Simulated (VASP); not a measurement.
# SrTl (P4mm) in VASP: single point with r2SCAN

Aim: the single point of SrTl with r2SCAN.

Program: VASP 6.6.1. These are calculated values, not measurements. Logs are shortened: lines on timing, memory, paths and dates and some standing lists are left out, and cuts for length are marked.

### Step 1. The cell of the first run

It takes space group P4mm (No. 99, tetragonal). The conventional cell has a = 4.032 Å, b = 4.032 Å, c = 4.032 Å, α = 90.00°, β = 90.00°, γ = 90.00°. Sr (site symmetry 4mm) has 8 Tl at 3.46 to 3.53 Å and 6 Sr at 4.03 Å within 4.5 Å. Tl (site symmetry 4mm) has 8 Sr at 3.46 to 3.53 Å and 6 Tl at 4.03 Å within 4.5 Å.

### Step 2. Single point, r2SCAN

POSCAR

```
SrTl
1.0
    4.0320000000      0.0000000000      0.0000000000
    0.0000000000      4.0320000000      0.0000000000
    0.0000000000      0.0000000000      4.0320000000
Sr Tl
1 1
Direct
   -0.0155009921      0.0000000000      0.0000000000
    0.5000000000      0.5000000000      0.5000000000
```

INCAR.step1

```
ALGO = Normal ; EDIFF = 1E-4
ENCUT = 520 ; GGA = PE
ISMEAR = 0 ; LASPH = T
LCHARG = F ; LREAL = F
LWAVE = T ; NBANDS = 18
NELM = 80 ; PREC = Accurate
SIGMA = 0.15
```

INCAR.step2

```
ALGO = Normal ; EDIFF = 1E-6
ENCUT = 520 ; ISIF = 2
ISMEAR = 0 ; ISTART = 1
LASPH = T ; LCHARG = F
LMIXTAU = T ; LREAL = F
LWAVE = F ; METAGGA = R2SCAN
NBANDS = 18 ; NELM = 80
PREC = Accurate ; SIGMA = 0.15
```

KPOINTS

```
k-points
0
Gamma
  12 12 12
```

Potentials or basis: VASP PAW PBE potentials, release 64 (Sr_sv, Tl_d).

The run is started by

```console
cat potpaw_PBE.64/Sr_sv/POTCAR potpaw_PBE.64/Tl_d/POTCAR > POTCAR
cp INCAR.step1 INCAR
mpirun -np 1 vasp_std > vasp.out
cp INCAR.step2 INCAR
mpirun -np 1 vasp_std > vasp.out
```

OUTCAR:

```text
EDIFF = 1E-6
   ENCUT = 520
   ISIF = 2
   ISMEAR = 0
   ISTART = 1
   LASPH = T
   LREAL = F
   METAGGA = R2SCAN
   NELM = 80
   PREC = Accurate

 ion  position               nearest neighbor table
   1  0.984  0.000  0.000-   2 3.46   2 3.46   2 3.46   2 3.46   2 3.53   2 3.53   2 3.53   2 3.53

   2  0.500  0.500  0.500-   1 3.46   1 3.46   1 3.46   1 3.46   1 3.53   1 3.53   1 3.53   1 3.53

  LATTYP: Found a simple cubic cell.
 ALAT       =     4.0320000000

  Lattice vectors:

 A1 = (   4.0320000000,   0.0000000000,   0.0000000000)
 A2 = (   0.0000000000,   4.0320000000,   0.0000000000)
 A3 = (   0.0000000000,   0.0000000000,   4.0320000000)

Analysis of symmetry for initial positions (statically):
=====================================================================
 Subroutine PRICEL returns:
 Original cell was already a primitive cell.

 Routine SETGRP: Setting up the symmetry group for a
 simple cubic supercell.

 Subroutine GETGRP returns: Found  8 space group operations
 (whereof  8 operations were pure point group operations)
 out of a pool of 48 trial point group operations.

The static configuration has the point symmetry C_4v.

Analysis of symmetry for dynamics (positions and initial velocities):
=====================================================================
 Subroutine PRICEL returns:
 Original cell was already a primitive cell.

 Routine SETGRP: Setting up the symmetry group for a
 simple cubic supercell.

 Subroutine GETGRP returns: Found  8 space group operations
 (whereof  8 operations were pure point group operations)
 out of a pool of 48 trial point group operations.

The dynamic configuration has the point symmetry C_4v.

 Subroutine INISYM returns: Found  8 space group operations
 (whereof  8 operations are pure point group operations),
 and found     1 'primitive' translations

----------------------------------------------------------------------------------------

                                     Primitive cell

  volume of cell :      65.5483

  direct lattice vectors                    reciprocal lattice vectors
     4.032000000  0.000000000  0.000000000     0.248015873  0.000000000  0.000000000
     0.000000000  4.032000000  0.000000000     0.000000000  0.248015873  0.000000000
     0.000000000  0.000000000  4.032000000     0.000000000  0.000000000  0.248015873

  length of vectors
     4.032000000  4.032000000  4.032000000     0.248015873  0.248015873  0.248015873

  position of ions in fractional coordinates (direct lattice)
     0.984499008  0.000000000  0.000000000
     0.500000000  0.500000000  0.500000000

  ion indices of the primitive-cell ions
   primitive index   ion index
                 1           1
                 2           2

----------------------------------------------------------------------------------------

 KPOINTS: k-points

Automatic generation of k-mesh.
 Grid dimensions read from file:
 generate k-points for:   12   12   12

 Generating k-lattice:

  Cartesian coordinates                     Fractional coordinates (reciprocal lattice)
     0.020667989  0.000000000  0.000000000     0.083333333  0.000000000  0.000000000
     0.000000000  0.020667989  0.000000000     0.000000000  0.083333333  0.000000000
     0.000000000  0.000000000  0.020667989     0.000000000  0.000000000  0.083333333

  Length of vectors
     0.020667989  0.020667989  0.020667989

  Shift w.r.t. Gamma in fractional coordinates (k-lattice)
     0.000000000  0.000000000  0.000000000

 Subroutine IBZKPT returns following result:
 ===========================================

 Found    196 irreducible k-points:

 Following reciprocal coordinates:
            Coordinates               Weight
  0.000000  0.000000  0.000000      1.000000
  0.083333  0.000000  0.000000      2.000000
  0.000000  0.083333  0.000000      4.000000
  0.166667  0.000000  0.000000      2.000000
  0.000000  0.166667  0.000000      4.000000
  0.250000  0.000000  0.000000      2.000000
[... 16 lines left out ...]
  0.000000  0.333333  0.083333      8.000000
  0.083333  0.000000  0.333333      8.000000
 [... further k-points ...]
   k-points           NKPTS =    196   k-points in BZ     NKDIM =    196   number of bands    NBANDS=     18
   number of dos      NEDOS =    301   number of ions     NIONS =      2
   total plane-waves  NPLWV =  27000
   dimension x,y,z NGX =    30 NGY =   30 NGZ =   30
   dimension x,y,z NGXF=    60 NGYF=   60 NGZF=   60
   ions per type =               1   1
   NGX,Y,Z   is equivalent  to a cutoff of  12.37, 12.37, 12.37 a.u.
   NGXF,Y,Z  is equivalent  to a cutoff of  24.74, 24.74, 24.74 a.u.
 SYSTEM =  unknown system
   PREC   = accura    normal or accurate (medium, high low for compatibility)
   ISTART =      1    job   : 0-new  1-cont  2-samecut
   ICHARG =      0    charge: 1-file 2-atom 10-const
   ISPIN  =      1    spin polarized calculation?
   LNONCOLLINEAR =      F non collinear calculations
   LSORBIT =      F    spin-orbit coupling
   LASPH  =      T    aspherical Exc in radial PAW
   ENCUT  =  520.0 eV  38.22 Ry    6.18 a.u.   7.50  7.50  7.50*2*pi/ulx,y,z
   NELM   =     80;   NELMIN=  2; NELMDL=  0     # of ELM steps
   EDIFF  = 0.1E-05   stopping-criterion for ELM
   LREAL  =      F    real-space projection
   EDIFFG = 0.1E-04   stopping-criterion for IOM
   NSW    =      0    number of steps for IOM
   IBRION =     -1    ionic relax: 0-MD 1-quasi-New 2-CG
   NFREE  =      0    steps in history (QN), initial steepest desc. (CG)
   ISIF   =      2    stress and relaxation
   ISYM   =      2    0-nonsym 1-usesym 2-fastsym
   POTIM  = 0.5000    time-step for ionic-motion
   TEBEG  =    0.0;   TEEND  =   0.0 temperature during run
   PSTRESS=    0.0 pullay stress
   NELECT =      23.0000    total number of electrons
   NUPDOWN=      -1.0000    fix difference up-down
   EMIN   =  10.00;   EMAX   =-10.00  energy-range for DOS
   EFERMI =   0.00;   METHOD = LEGACY
   ISMEAR =     0;   SIGMA  =   0.15  broadening in eV -4-tet -1-fermi 0-gaus
   EFERMI_NEDOS =   21; number of points for ismear=-14 and -15
   IALGO  =     38    algorithm
   IMIX   =      4    mixing-type and parameters
     AMIX     =   0.40;   BMIX     =  1.00
     AMIX_MAG =   1.60;   BMIX_MAG =  1.00
  volume/ion in A,a.u.               =      32.77       221.17
  Fermi-wavevector in a.u.,A,eV,Ry     =   1.154685  2.182039 18.140618  1.333298
  Thomas-Fermi vector in A             =   2.291320
   LORBIT       =      0    0 simple, 1 ext, 2 COOP (PROOUT), +10 PAW based schemes
   METAGGA = R2SCAN    functional components
   LHFCALC =     F    Hartree Fock is set to
   AEXX    =    0.0000 exact exchange contribution
   IVDW    =     0    specifies the selected vdW correction
   LEPSILON=     F    determine dielectric tensor
   LRPA    =     F    only Hartree local field effects (RPA)
 non-spin polarized calculation
 Gauss-broadening in eV      SIGMA  =   0.15
  energy-cutoff  :      520.00
  volume of cell :       65.55
 maximum number of plane-waves:      1791
 NGX is ok and might be reduce to    30
   NGX = 15   NGY = 15   NGZ = 15

 number of electron      23.0000007 magnetization

 Free energy of the ion-electron system (eV)
  ---------------------------------------------------
  ext. energy  EPLUGINS =         0.00000000
  ---------------------------------------------------
  free energy    TOTEN  =       -69.31374499 eV

  energy without entropy =      -69.29973669  energy(sigma->0) =      -69.30674084

 E-fermi :   4.4709     XC(G=0):  -9.9100

 val. band max:        4.4122621106   @ k =   0.2500   0.0000   0.3333
 cond. band min:       4.4836891676   @ k =   0.1667   0.4167   0.2500
 fundamental gap:      0.0714270570
 Fermi energy:         4.4708742569

 k-point     1 :       0.0000    0.0000    0.0000
  band No.  band energies     occupation
      1     -32.8403      2.00000
      2     -14.1744      2.00000
      3     -14.1744      2.00000
      4     -14.1743      2.00000
      5      -7.4972      2.00000
      6      -7.4965      2.00000
[... 10 lines left out ...]
     17       9.9170      0.00000
     18       9.9177      0.00000

 k-point     2 :       0.0833    0.0000    0.0000
  band No.  band energies     occupation
      1     -32.8396      2.00000
      2     -14.1897      2.00000
      3     -14.1735      2.00000
      4     -14.1735      2.00000
      5      -7.4959      2.00000
      6      -7.4848      2.00000
[... 10 lines left out ...]
     17      10.0823      0.00000
     18      10.0867      0.00000

 k-point     3 :       0.0000    0.0833    0.0000
  band No.  band energies     occupation
      1     -32.8396      2.00000
      2     -14.1898      2.00000
      3     -14.1735      2.00000
      4     -14.1734      2.00000
      5      -7.4955      2.00000
      6      -7.4852      2.00000
[... 10 lines left out ...]
     17      10.0787      0.00000
     18      10.0914      0.00000

 k-point     4 :       0.1667    0.0000    0.0000
  band No.  band energies     occupation
      1     -32.8375      2.00000
      2     -14.2314      2.00000
      3     -14.1710      2.00000
      4     -14.1710      2.00000
      5      -7.4926      2.00000
      6      -7.4528      2.00000
[... 375 lines left out ...]
      4     -14.1628      2.00000
      5      -7.4756      2.00000
      6      -7.3898      2.00000
[... 10 lines left out ...]
     17      11.0042      0.00000
     18      11.9442      0.00000

 k-point    23 :       0.0000    0.3333    0.0833
  band No.  band energies     occupation
      1     -32.8312      2.00000
      2     -14.3404      2.00000
      3     -14.1777      2.00000
      4     -14.1627      2.00000
      5      -7.4753      2.00000
      6      -7.3904      2.00000
[... 10 lines left out ...]
     17      11.0081      0.00000
     18      11.9057      0.00000

 k-point    24 :       0.0833    0.0000    0.3333
  band No.  band energies     occupation
      1     -32.8312      2.00000
      2     -14.3404      2.00000
      3     -14.1775      2.00000
      4     -14.1629      2.00000
      5      -7.4754      2.00000
      6      -7.3900      2.00000
[... 10 lines left out ...]
     17      10.9993      0.00000
     18      11.9531      0.00000

 [... further k-points ...]

------------------------ aborting loop because EDIFF is reached ----------------------------------------

  FORCE on cell =-STRESS in cart. coord.  units (eV):
  Direction    XX          YY          ZZ          XY          YZ          ZX
  --------------------------------------------------------------------------------------
  -------------------------------------------------------------------------------------
  Total        0.3093341      0.3234383      0.3234383      0.0000000     -0.0000000      0.0000000
  in kB        7.5609577      7.9057013      7.9057013      0.0000000     -0.0000000      0.0000000
  external PRESSURE =       7.7907868 kB  Pullay stress =       0.0000000 kB

 VOLUME and BASIS-vectors are now :
 -----------------------------------------------------------------------------
  energy-cutoff  :      520.00
  volume of cell :       65.55
      direct lattice vectors                 reciprocal lattice vectors
     4.032000000  0.000000000  0.000000000     0.248015873  0.000000000  0.000000000
     0.000000000  4.032000000  0.000000000     0.000000000  0.248015873  0.000000000
     0.000000000  0.000000000  4.032000000     0.000000000  0.000000000  0.248015873

 POSITION                                       TOTAL-FORCE (eV/Angst)
 -----------------------------------------------------------------------------------
      3.96950      0.00000      0.00000         0.131679     -0.000000      0.000000
      2.01600      2.01600      2.01600        -0.131679      0.000000     -0.000000
 -----------------------------------------------------------------------------------
    total drift:                                0.000025      0.000000      0.000000

  FREE ENERGIE OF THE ION-ELECTRON SYSTEM (eV)
  ---------------------------------------------------
  free  energy   TOTEN  =       -69.3137449948 eV

  energy  without entropy=      -69.2997366863  energy(sigma->0) =      -69.30674084
```

Wall time 16 min (1 thread of Intel Xeon 8259CL, shared host); peak memory 0.36 GiB.

Results:

```
Free energy            : -69.3137 eV
Pressure               : 0.8 GPa
Largest force          : 0.132 eV/Å
Band gap on the k mesh : zero (an odd number of electrons rules out a gap without spin polarisation)
```

Forces in eV/Å, atoms in the order of the input:
```
Sr   0.132  0.000  0.000
Tl  -0.132  0.000  0.000
```

Caveat: the cell differs from its parent crystal (all Sr atoms moved +0.062 Å, as atom 1 towards its neighbour atom 1 (Sr) at 4.032 Å); the PAW data sets were made with another functional, which shifts forces and pressure a little; spin-orbit coupling is left out, which moves the levels of the heavy elements.

The gap in the log of VASP goes by the Fermi energy; the results here count the filled bands.